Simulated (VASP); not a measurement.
# LaGaO3 (Pm-3m) in VASP: single point with PBEsol

Aim: the single point of LaGaO3 with PBEsol.

Everything below comes from runs of VASP 6.6.1. Logs are shortened: lines on timing, memory, paths and dates and some standing lists are left out, and cuts for length are marked.

## Step 1: The cell of the first run

It takes space group Pm-3m (No. 221, cubic). Conventional cell: a = 3.913 Å, b = 3.913 Å, c = 3.913 Å, α = 90.00°, β = 90.00°, γ = 90.00°. La (site symmetry m-3m) has 12 O at 2.77 Å and 8 Ga at 3.39 Å within 3.6 Å. Ga (site symmetry m-3m) has 6 O at 1.96 Å within 2.6 Å. O (site symmetry 4/mmm) has 2 Ga at 1.96 Å within 2.6 Å.

## Step 2: Single point, PBEsol

File INCAR:

```
SYSTEM = LaGaO3
ALGO     = Normal         ! electronic algorithm
EDIFF    = 1E-6           ! SCF threshold, eV
ENCUT    = 520            ! plane-wave cutoff, eV
GGA      = PS             ! functional
ISIF     = 2              ! what is computed and relaxed
ISMEAR   = 0              ! smearing method
LASPH    = .True.         ! aspherical terms in the spheres
LCHARG   = .False.        ! write CHGCAR
LREAL    = .False.        ! projectors in reciprocal space
LWAVE    = .False.        ! write WAVECAR
NBANDS   = 29             ! bands
NELM     = 60             ! most SCF steps
PREC     = Accurate       ! precision mode
SIGMA    = 0.01           ! smearing width, eV
```

File KPOINTS:

```
k-points
0
Gamma
  5 5 5
  0 0 0
```

File POSCAR:

```
LaGaO3
1.0
    3.9134560000      0.0000000000      0.0000000000
    0.0000000000      3.9134560000      0.0000000000
    0.0000000000      0.0000000000      3.9134560000
La Ga O
1 1 3
Direct
    0.5000000000      0.5000000000      0.5000000000
    0.0000000000      0.0000000000      0.0000000000
    0.0000000000      0.5000000000      0.0000000000
    0.0000000000      0.0000000000      0.5000000000
    0.5000000000      0.0000000000      0.0000000000
```

Potentials or basis: VASP PAW PBE potentials, release 64 (La, Ga_d, O).

Started as:

```sh
cat potpaw_PBE.64/La/POTCAR potpaw_PBE.64/Ga_d/POTCAR potpaw_PBE.64/O/POTCAR > POTCAR
mpirun -np 1 vasp_std > vasp.out
```

OUTCAR:

```text
SYSTEM = LaGaO3
   EDIFF = 1E-6
   ENCUT = 520
   GGA = PS
   ISIF = 2
   ISMEAR = 0
   LASPH = .True.
   LREAL = .False.
   NELM = 60
   PREC = Accurate

 ion  position               nearest neighbor table
   1  0.500  0.500  0.500-   3 2.77   4 2.77   5 2.77   3 2.77   5 2.77   4 2.77   5 2.77   5 2.77
                             3 2.77   4 2.77   3 2.77   4 2.77
   2  0.000  0.000  0.000-   3 1.96   4 1.96   5 1.96   4 1.96   3 1.96   5 1.96
   3  0.000  0.500  0.000-   2 1.96   2 1.96   1 2.77   1 2.77   1 2.77   1 2.77
   4  0.000  0.000  0.500-   2 1.96   2 1.96   1 2.77   1 2.77   1 2.77   1 2.77
   5  0.500  0.000  0.000-   2 1.96   2 1.96   1 2.77   1 2.77   1 2.77   1 2.77

  LATTYP: Found a simple cubic cell.
 ALAT       =     3.9134560000

  Lattice vectors:

 A1 = (   3.9134560000,   0.0000000000,   0.0000000000)
 A2 = (   0.0000000000,   3.9134560000,   0.0000000000)
 A3 = (   0.0000000000,   0.0000000000,   3.9134560000)

Analysis of symmetry for initial positions (statically):
=====================================================================
 Subroutine PRICEL returns:
 Original cell was already a primitive cell.

 Routine SETGRP: Setting up the symmetry group for a
 simple cubic supercell.

 Subroutine GETGRP returns: Found 48 space group operations
 (whereof 48 operations were pure point group operations)
 out of a pool of 48 trial point group operations.

The static configuration has the point symmetry O_h .

Analysis of symmetry for dynamics (positions and initial velocities):
=====================================================================
 Subroutine PRICEL returns:
 Original cell was already a primitive cell.

 Routine SETGRP: Setting up the symmetry group for a
 simple cubic supercell.

 Subroutine GETGRP returns: Found 48 space group operations
 (whereof 48 operations were pure point group operations)
 out of a pool of 48 trial point group operations.

The dynamic configuration has the point symmetry O_h .

 Subroutine INISYM returns: Found 48 space group operations
 (whereof 48 operations are pure point group operations),
 and found     1 'primitive' translations

----------------------------------------------------------------------------------------

                                     Primitive cell

  volume of cell :      59.9351

  direct lattice vectors                    reciprocal lattice vectors
     3.913456000  0.000000000  0.000000000     0.255528617  0.000000000  0.000000000
     0.000000000  3.913456000  0.000000000     0.000000000  0.255528617  0.000000000
     0.000000000  0.000000000  3.913456000     0.000000000  0.000000000  0.255528617

  length of vectors
     3.913456000  3.913456000  3.913456000     0.255528617  0.255528617  0.255528617

  position of ions in fractional coordinates (direct lattice)
     0.500000000  0.500000000  0.500000000
     0.000000000  0.000000000  0.000000000
     0.000000000  0.500000000  0.000000000
     0.000000000  0.000000000  0.500000000
     0.500000000  0.000000000  0.000000000

  ion indices of the primitive-cell ions
   primitive index   ion index
                 1           1
                 2           2
                 3           3
                 4           4
                 5           5

----------------------------------------------------------------------------------------

 KPOINTS: k-points

Automatic generation of k-mesh.
 Grid dimensions read from file:
 generate k-points for:    5    5    5

 Generating k-lattice:

  Cartesian coordinates                     Fractional coordinates (reciprocal lattice)
     0.051105723  0.000000000  0.000000000     0.200000000  0.000000000  0.000000000
     0.000000000  0.051105723  0.000000000     0.000000000  0.200000000  0.000000000
     0.000000000  0.000000000  0.051105723     0.000000000  0.000000000  0.200000000

  Length of vectors
     0.051105723  0.051105723  0.051105723

  Shift w.r.t. Gamma in fractional coordinates (k-lattice)
     0.000000000  0.000000000  0.000000000

 Subroutine IBZKPT returns following result:
 ===========================================

 Found     10 irreducible k-points:

 Following reciprocal coordinates:
            Coordinates               Weight
  0.000000  0.000000  0.000000      1.000000
  0.200000  0.000000  0.000000      6.000000
  0.400000  0.000000  0.000000      6.000000
  0.200000  0.200000  0.000000     12.000000
  0.400000  0.200000  0.000000     24.000000
  0.400000  0.400000  0.000000     12.000000
  0.200000  0.200000  0.200000      8.000000
  0.400000  0.200000  0.200000     24.000000
  0.400000  0.400000  0.200000     24.000000
  0.400000  0.400000  0.400000      8.000000
   k-points           NKPTS =     10   k-points in BZ     NKDIM =     10   number of bands    NBANDS=     29
   number of dos      NEDOS =    301   number of ions     NIONS =      5
   total plane-waves  NPLWV =  27000
   dimension x,y,z NGX =    30 NGY =   30 NGZ =   30
   dimension x,y,z NGXF=    60 NGYF=   60 NGZF=   60
   ions per type =               1   1   3
   NGX,Y,Z   is equivalent  to a cutoff of  12.74, 12.74, 12.74 a.u.
   NGXF,Y,Z  is equivalent  to a cutoff of  25.49, 25.49, 25.49 a.u.
 SYSTEM =  LaGaO3
   PREC   = accura    normal or accurate (medium, high low for compatibility)
   ISTART =      0    job   : 0-new  1-cont  2-samecut
   ICHARG =      2    charge: 1-file 2-atom 10-const
   ISPIN  =      1    spin polarized calculation?
   LNONCOLLINEAR =      F non collinear calculations
   LSORBIT =      F    spin-orbit coupling
   LASPH  =      T    aspherical Exc in radial PAW
   ENCUT  =  520.0 eV  38.22 Ry    6.18 a.u.   7.28  7.28  7.28*2*pi/ulx,y,z
   NELM   =     60;   NELMIN=  2; NELMDL= -5     # of ELM steps
   EDIFF  = 0.1E-05   stopping-criterion for ELM
   LREAL  =      F    real-space projection
   EDIFFG = 0.1E-04   stopping-criterion for IOM
   NSW    =      0    number of steps for IOM
   IBRION =     -1    ionic relax: 0-MD 1-quasi-New 2-CG
   NFREE  =      0    steps in history (QN), initial steepest desc. (CG)
   ISIF   =      2    stress and relaxation
   ISYM   =      2    0-nonsym 1-usesym 2-fastsym
   POTIM  = 0.5000    time-step for ionic-motion
   TEBEG  =    0.0;   TEEND  =   0.0 temperature during run
   PSTRESS=    0.0 pullay stress
   NELECT =      42.0000    total number of electrons
   NUPDOWN=      -1.0000    fix difference up-down
   EMIN   =  10.00;   EMAX   =-10.00  energy-range for DOS
   EFERMI =   0.00;   METHOD = LEGACY
   ISMEAR =     0;   SIGMA  =   0.01  broadening in eV -4-tet -1-fermi 0-gaus
   EFERMI_NEDOS =   21; number of points for ismear=-14 and -15
   IALGO  =     38    algorithm
   IMIX   =      4    mixing-type and parameters
     AMIX     =   0.40;   BMIX     =  1.00
     AMIX_MAG =   1.60;   BMIX_MAG =  1.00
  volume/ion in A,a.u.               =      11.99        80.89
  Fermi-wavevector in a.u.,A,eV,Ry     =   1.454111  2.747871 28.768675  2.114438
  Thomas-Fermi vector in A             =   2.571299
   LORBIT       =      0    0 simple, 1 ext, 2 COOP (PROOUT), +10 PAW based schemes
   GGA     = PS    functional components
   LHFCALC =     F    Hartree Fock is set to
   AEXX    =    0.0000 exact exchange contribution
   IVDW    =     0    specifies the selected vdW correction
   LEPSILON=     F    determine dielectric tensor
   LRPA    =     F    only Hartree local field effects (RPA)
 non-spin polarized calculation
 Gauss-broadening in eV      SIGMA  =   0.01
  energy-cutoff  :      520.00
  volume of cell :       59.94
 maximum number of plane-waves:      1628
 NGX is ok and might be reduce to    30
   NGX = 15   NGY = 15   NGZ = 15

 number of electron      41.9999995 magnetization

 Free energy of the ion-electron system (eV)
  ---------------------------------------------------
  ext. energy  EPLUGINS =         0.00000000
  ---------------------------------------------------
  free energy    TOTEN  =       -37.86951110 eV

  energy without entropy =      -37.86951110  energy(sigma->0) =      -37.86951110

 E-fermi :   6.6531     XC(G=0): -11.9907

 val. band max:        6.5796640385   @ k =   0.4000   0.4000   0.0000
 cond. band min:       9.9033996063   @ k =   0.0000   0.0000   0.0000
 fundamental gap:      3.3237355678
 Fermi energy:         6.6531327913

 k-point     1 :       0.0000    0.0000    0.0000
  band No.  band energies     occupation
      1     -24.0976      2.00000
      2     -11.2227      2.00000
      3      -9.7809      2.00000
      4      -9.7809      2.00000
      5      -7.6316      2.00000
      6      -7.6316      2.00000
[... 21 lines left out ...]
     28      11.0521      0.00000
     29      11.2432      0.00000

 k-point     2 :       0.2000    0.0000    0.0000
  band No.  band energies     occupation
      1     -24.0773      2.00000
      2     -11.2898      2.00000
      3      -9.8932      2.00000
      4      -9.7670      2.00000
      5      -7.5989      2.00000
      6      -7.5989      2.00000
[... 21 lines left out ...]
     28      11.1587      0.00000
     29      11.1886      0.00000

 k-point     3 :       0.4000    0.0000    0.0000
  band No.  band energies     occupation
      1     -24.0440      2.00000
      2     -11.4838      2.00000
      3      -9.8534      2.00000
      4      -9.7431      2.00000
      5      -7.5454      2.00000
      6      -7.5454      2.00000
[... 21 lines left out ...]
     28      11.1282      0.00000
     29      12.2133      0.00000

 k-point     4 :       0.2000    0.2000    0.0000
  band No.  band energies     occupation
      1     -24.0579      2.00000
      2     -11.2511      2.00000
      3     -10.0294      2.00000
      4      -9.7812      2.00000
      5      -7.5627      2.00000
      6      -7.4826      2.00000
[... 149 lines left out ...]
     28      11.1387      0.00000
     29      12.7470      0.00000

 k-point     9 :       0.4000    0.4000    0.2000
  band No.  band energies     occupation
      1     -23.9819      2.00000
      2     -10.6592      2.00000
      3     -10.2257      2.00000
      4      -9.9148      2.00000
      5      -7.7474      2.00000
      6      -7.4777      2.00000
[... 21 lines left out ...]
     28      11.0772      0.00000
     29      12.6938      0.00000

 k-point    10 :       0.4000    0.4000    0.4000
  band No.  band energies     occupation
      1     -23.9564      2.00000
      2     -10.2490      2.00000
      3      -9.9037      2.00000
      4      -9.9037      2.00000
      5      -7.9775      2.00000
      6      -7.9775      2.00000
[... 21 lines left out ...]
     28      11.1892      0.00000
     29      12.0648      0.00000

------------------------ aborting loop because EDIFF is reached ----------------------------------------

  FORCE on cell =-STRESS in cart. coord.  units (eV):
  Direction    XX          YY          ZZ          XY          YZ          ZX
  --------------------------------------------------------------------------------------
  -------------------------------------------------------------------------------------
  Total       -2.4384555     -2.4384555     -2.4384555     -0.0000000      0.0000000     -0.0000000
  in kB      -65.1844577    -65.1844577    -65.1844577     -0.0000000      0.0000000     -0.0000000
  external PRESSURE =     -65.1844577 kB  Pullay stress =       0.0000000 kB

 VOLUME and BASIS-vectors are now :
 -----------------------------------------------------------------------------
  energy-cutoff  :      520.00
  volume of cell :       59.94
      direct lattice vectors                 reciprocal lattice vectors
     3.913456000  0.000000000  0.000000000     0.255528617  0.000000000  0.000000000
     0.000000000  3.913456000  0.000000000     0.000000000  0.255528617  0.000000000
     0.000000000  0.000000000  3.913456000     0.000000000  0.000000000  0.255528617

 POSITION                                       TOTAL-FORCE (eV/Angst)
 -----------------------------------------------------------------------------------
      1.95673      1.95673      1.95673         0.000000      0.000000      0.000000
      0.00000      0.00000      0.00000         0.000000      0.000000      0.000000
      0.00000      1.95673      0.00000         0.000000      0.000000      0.000000
      0.00000      0.00000      1.95673         0.000000      0.000000      0.000000
      1.95673      0.00000      0.00000         0.000000      0.000000      0.000000
 -----------------------------------------------------------------------------------
    total drift:                                0.000000     -0.000000      0.000000

  FREE ENERGIE OF THE ION-ELECTRON SYSTEM (eV)
  ---------------------------------------------------
  free  energy   TOTEN  =       -37.8695111026 eV

  energy  without entropy=      -37.8695111026  energy(sigma->0) =      -37.86951110
```

Wall time 15 s (1 thread of AMD EPYC 9R45 (Zen 5), shared host); peak memory 0.16 GiB.

Results:

| Item | Value |
| --- | --- |
| Free energy | -37.8695 eV |
| Pressure | -6.5 GPa |
| Band gap on the k mesh | 3.32 eV, indirect (least direct gap 3.52 eV) |

Caveat: the PAW data sets were made with another functional, which shifts forces and pressure a little; spin-orbit coupling is left out, which moves the levels of the heavy elements.
